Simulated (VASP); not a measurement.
# CuS (Fm-3m) in VASP: notebook

Aim: see how the results for CuS move with the level of theory and the settings. Levels: LDA, r2SCAN. Tasks: relaxation of cell and atoms.

All numbers are computed with VASP 6.6.1; they aren't measurements. Logs are shortened: lines on timing, memory, paths and dates and some standing lists are left out, and cuts for length are marked.

## Step 1: The cell of the first run

The structure is cubic, space group Fm-3m (No. 225). Conventional cell: a = 4.880 Å, b = 4.880 Å, c = 4.880 Å, α = 90.00°, β = 90.00°, γ = 90.00°. Within 3.2 Å of Cu (site symmetry m-3m) lie 6 S at 2.44 Å. S (site symmetry m-3m) has 6 Cu at 2.44 Å within 3.2 Å.

## Step 2: Relaxation of cell and atoms, LDA

Contents of INCAR:

```
ALGO = Normal
EDIFF = 1E-6
EDIFFG = -0.05
ENCUT = 600
GGA = CA
IBRION = 2
ISIF = 3
ISMEAR = 0
LASPH = True
LCHARG = False
LREAL = False
LWAVE = False
NELM = 100
NSW = 80
PREC = Accurate
SIGMA = 0.15
```

Contents of KPOINTS:

```
k-points
0
Gamma
  12 12 12
```

Contents of POSCAR:

```
CuS
1.0
    0.0000000000      2.4399030000      2.4399030000
    2.4399030000      0.0000000000      2.4399030000
    2.4399030000      2.4399030000      0.0000000000
Cu S
1 1
Direct
    0.0000000000      0.0000000000      0.0000000000
    0.5000000000      0.5000000000      0.5000000000
```

Potentials or basis: VASP PAW LDA potentials, release 64 (Cu, S).

Started as:

```console
> cat potpaw_LDA.64/Cu/POTCAR potpaw_LDA.64/S/POTCAR > POTCAR
> mpirun -np 1 vasp_std > vasp.out
```

OUTCAR:

```text
EDIFF = 1E-6
   EDIFFG = -0.05
   ENCUT = 600
   GGA = CA
   IBRION = 2
   ISIF = 3
   ISMEAR = 0
   LASPH = True
   LREAL = False
   NELM = 100
   NSW = 80
   PREC = Accurate

 ion  position               nearest neighbor table
   1  0.000  0.000  0.000-   2 2.44   2 2.44   2 2.44   2 2.44   2 2.44   2 2.44
   2  0.500  0.500  0.500-   1 2.44   1 2.44   1 2.44   1 2.44   1 2.44   1 2.44

  LATTYP: Found a face centered cubic cell.
 ALAT       =     4.8798060000

  Lattice vectors:

 A1 = (   0.0000000000,   2.4399030000,   2.4399030000)
 A2 = (   2.4399030000,   0.0000000000,   2.4399030000)
 A3 = (   2.4399030000,   2.4399030000,   0.0000000000)

Analysis of symmetry for initial positions (statically):
=====================================================================
 Subroutine PRICEL returns:
 Original cell was already a primitive cell.

 Routine SETGRP: Setting up the symmetry group for a
 face centered cubic supercell.

 Subroutine GETGRP returns: Found 48 space group operations
 (whereof 48 operations were pure point group operations)
 out of a pool of 48 trial point group operations.

The static configuration has the point symmetry O_h .

Analysis of symmetry for dynamics (positions and initial velocities):
=====================================================================
 Subroutine PRICEL returns:
 Original cell was already a primitive cell.

 Routine SETGRP: Setting up the symmetry group for a
 face centered cubic supercell.

 Subroutine GETGRP returns: Found 48 space group operations
 (whereof 48 operations were pure point group operations)
 out of a pool of 48 trial point group operations.

The dynamic configuration has the point symmetry O_h .

 Subroutine INISYM returns: Found 48 space group operations
 (whereof 48 operations are pure point group operations),
 and found     1 'primitive' translations

----------------------------------------------------------------------------------------

                                     Primitive cell

  volume of cell :      29.0501

  direct lattice vectors                    reciprocal lattice vectors
     0.000000000  2.439903000  2.439903000    -0.204926179  0.204926179  0.204926179
     2.439903000  0.000000000  2.439903000     0.204926179 -0.204926179  0.204926179
     2.439903000  2.439903000  0.000000000     0.204926179  0.204926179 -0.204926179

  length of vectors
[... 97 lines left out ...]
   ISMEAR =     0;   SIGMA  =   0.15  broadening in eV -4-tet -1-fermi 0-gaus
   EFERMI_NEDOS =   21; number of points for ismear=-14 and -15
   IALGO  =     38    algorithm
   IMIX   =      4    mixing-type and parameters
     AMIX     =   0.40;   BMIX     =  1.00
     AMIX_MAG =   1.60;   BMIX_MAG =  1.00
  volume/ion in A,a.u.               =      14.53        98.02
  Fermi-wavevector in a.u.,A,eV,Ry     =   1.369331  2.587661 25.511857  1.875069
  Thomas-Fermi vector in A             =   2.495216
   LORBIT       =      0    0 simple, 1 ext, 2 COOP (PROOUT), +10 PAW based schemes
   GGA     = CA    functional components
   LHFCALC =     F    Hartree Fock is set to
   AEXX    =    0.0000 exact exchange contribution
   IVDW    =     0    specifies the selected vdW correction
   LEPSILON=     F    determine dielectric tensor
   LRPA    =     F    only Hartree local field effects (RPA)
 conjugate gradient relaxation of ions
 non-spin polarized calculation
 Gauss-broadening in eV      SIGMA  =   0.15
  energy-cutoff  :      600.00
  volume of cell :       29.05
 maximum number of plane-waves:       982
   NGX = 13   NGY = 13   NGZ = 13

--------------------------------------- Ionic step        1  -------------------------------------------

 number of electron      16.9999986 magnetization

 Free energy of the ion-electron system (eV)
  ---------------------------------------------------
  ext. energy  EPLUGINS =         0.00000000
  ---------------------------------------------------
  free energy    TOTEN  =        -9.67627034 eV

  energy without entropy =       -9.66231781  energy(sigma->0) =       -9.66929408

------------------------ aborting loop because EDIFF is reached ----------------------------------------

  FORCE on cell =-STRESS in cart. coord.  units (eV):
  Direction    XX          YY          ZZ          XY          YZ          ZX
  --------------------------------------------------------------------------------------
  -------------------------------------------------------------------------------------
  Total       -1.5371340     -1.5371340     -1.5371340      0.0000000      0.0000000     -0.0000000
  in kB      -84.7763355    -84.7763355    -84.7763355      0.0000000      0.0000000     -0.0000000
  external PRESSURE =     -84.7763355 kB  Pullay stress =       0.0000000 kB
[... 59 lines left out ...]
--------------------------------------- Ionic step        3  -------------------------------------------

 number of electron      17.0000013 magnetization

 Free energy of the ion-electron system (eV)
  ---------------------------------------------------
  ext. energy  EPLUGINS =         0.00000000
  ---------------------------------------------------
  free energy    TOTEN  =        -9.73588328 eV

  energy without entropy =       -9.72251581  energy(sigma->0) =       -9.72919954

 E-fermi :   7.6722     XC(G=0): -12.0947

 val. band max:        7.6613791987   @ k =  -0.2500   0.3333   0.0833
 cond. band min:       7.6863961123   @ k =   0.3333   0.0833   0.0000
 fundamental gap:      0.0250169136
 Fermi energy:         7.6721853365

 k-point     1 :       0.0000    0.0000    0.0000
  band No.  band energies     occupation
      1      -7.6375      2.00000
      2       4.3809      2.00000
      3       4.3809      2.00000
      4       4.4406      2.00000
      5       4.4406      2.00000
      6       4.4406      2.00000
      7       6.8983      2.00000
      8       6.8983      2.00000
      9       6.8983      2.00000
     10      12.0686      0.00000
     11      17.5154      0.00000
     12      17.5154      0.00000
[... 331 lines left out ...]
 k-point    24 :      -0.4167    0.1667    0.0000
  band No.  band energies     occupation
      1      -5.3060      2.00000
      2       0.4023      2.00000
      3       2.7480      2.00000
      4       3.0273      2.00000
      5       4.9213      2.00000
      6       4.9302      2.00000
      7       5.2681      2.00000
      8       7.0915      2.00000
      9       8.2850      0.00000
     10      12.4814      0.00000
     11      14.4751      0.00000
     12      15.1831      0.00000

 [... further k-points ...]
[... 5 lines left out ...]
  --------------------------------------------------------------------------------------
  -------------------------------------------------------------------------------------
  Total       -0.0007398     -0.0007398     -0.0007398      0.0000000     -0.0000000      0.0000000
  in kB       -0.0439733     -0.0439733     -0.0439733      0.0000000     -0.0000000      0.0000000
  external PRESSURE =      -0.0439733 kB  Pullay stress =       0.0000000 kB
[... 17 lines left out ...]
  FREE ENERGIE OF THE ION-ELECTRON SYSTEM (eV)
  ---------------------------------------------------
  free  energy   TOTEN  =        -9.7358832790 eV

  energy  without entropy=       -9.7225158089  energy(sigma->0) =       -9.72919954

 reached required accuracy - stopping structural energy minimisation
```

Wall time 30 s (1 thread of Intel Xeon 6975P-C (Granite Rapids), shared host); peak memory 0.16 GiB.

Results:

| Quantity | Value |
| --- | --- |
| Free energy | -9.7359 eV |
| Relaxed volume | 13.48 Å³/atom |
| Relaxed cell | a = 3.365 Å, b = 3.365 Å, c = 3.365 Å, α = 60.00°, β = 60.00°, γ = 60.00° |
| Space group after relaxing (to 0.1 Å) | Fm-3m (No. 225) |
| Energy gained by relaxing | 29.8 meV/atom |
| Ionic steps | 3 |
| Pressure after relaxing | 0.0 GPa |
| Band gap on the k mesh | zero (an odd number of electrons rules out a gap without spin polarisation) |

The path:
```
step  energy change (eV)  largest force (eV/Å)  pressure (GPa)  volume (Å³)
   1              0.0000                0.0000           -8.48        29.05
   2             -0.0424                0.0000            5.68        25.94
   3             -0.0596                0.0000            0.00        26.95
```

Final structure:
```
Cu S
1.0
     0.00000    2.37975    2.37975
     2.37975    0.00000    2.37975
     2.37975    2.37975    0.00000
Cu S
1 1
Direct
  0.00000 0.00000 0.00000
  0.50000 0.50000 0.50000
```

With open d or f shells a metallic result of LDA can be an artefact of self-interaction; +U or a hybrid may open a gap.

## Step 3: Relaxation of cell and atoms, r2SCAN

POSCAR is that of step 2.

Contents of INCAR.step1:

```
PREC = Accurate
ENCUT = 600
ISMEAR = 0
SIGMA = 0.15
LREAL = False
LASPH = True
NELM = 100
GGA = PE
ALGO = Normal
EDIFF = 1E-4
LWAVE = True
LCHARG = False
```

Contents of INCAR.step2:

```
PREC = Accurate
ENCUT = 600
EDIFF = 1E-6
ISMEAR = 0
SIGMA = 0.15
LREAL = False
LASPH = True
NELM = 100
ALGO = Normal
ISIF = 3
LWAVE = False
LCHARG = False
METAGGA = R2SCAN
LMIXTAU = True
IBRION = 2
NSW = 80
EDIFFG = -0.05
ISTART = 1
```

Contents of KPOINTS:

```
regular mesh
0
Gamma
  12 12 12
```

Potentials or basis: VASP PAW PBE potentials, release 64 (Cu, S).

Started as:

```console
> cat potpaw_PBE.64/Cu/POTCAR potpaw_PBE.64/S/POTCAR > POTCAR
> cp INCAR.step1 INCAR
> mpirun -np 1 vasp_std > vasp.out
> cp INCAR.step2 INCAR
> mpirun -np 1 vasp_std > vasp.out
```

It took 82 s on 1 thread of Intel Xeon 6975P-C (Granite Rapids), shared host; peak memory 0.18 GiB.

It converged, with:

```
Free energy                           : -19.1953 eV
Relaxed volume                        : 14.27 Å³/atom
Relaxed cell                          : a = 3.431 Å, b = 3.431 Å, c = 3.431 Å, α = 60.00°, β = 60.00°, γ = 60.00°
Space group after relaxing (to 0.1 Å) : Fm-3m (No. 225)
Energy gained by relaxing             : 0.5 meV/atom
Ionic steps                           : 2
Pressure after relaxing               : -0.1 GPa
Band gap on the k mesh                : zero (an odd number of electrons rules out a gap without spin polarisation)
```

The path:
| step | energy change (eV) | largest force (eV/Å) | pressure (GPa) | volume (Å³) |
| --- | --- | --- | --- | --- |
| 1 | 0.0000 | 0.0000 | -1.32 | 29.05 |
| 2 | -0.0011 | 0.0000 | -0.14 | 28.55 |

Final structure:
```
Cu S
1.0
     0.00000    2.42576    2.42576
     2.42576    0.00000    2.42576
     2.42576    2.42576    0.00000
Cu S
1 1
Direct
  0.00000 0.00000 0.00000
  0.50000 0.50000 0.50000
```

Levels at points of the mesh, in eV from the Fermi level:
```
           k point  band 6  band 7  band 8  band 9  band 10  band 11  band 12
(0.00, 0.00, 0.00)   -3.01   -0.89   -0.89   -0.89     4.71    10.23    10.23
(0.50, 0.00, 0.00)   -2.60   -2.27    1.13    1.13     4.91     6.81     6.81
(0.50, 0.50, 0.00)   -2.79   -2.49   -2.49   -1.96     1.66     6.52    14.55
```

Caveat: the PAW data sets were made with another functional, which shifts forces and pressure a little.
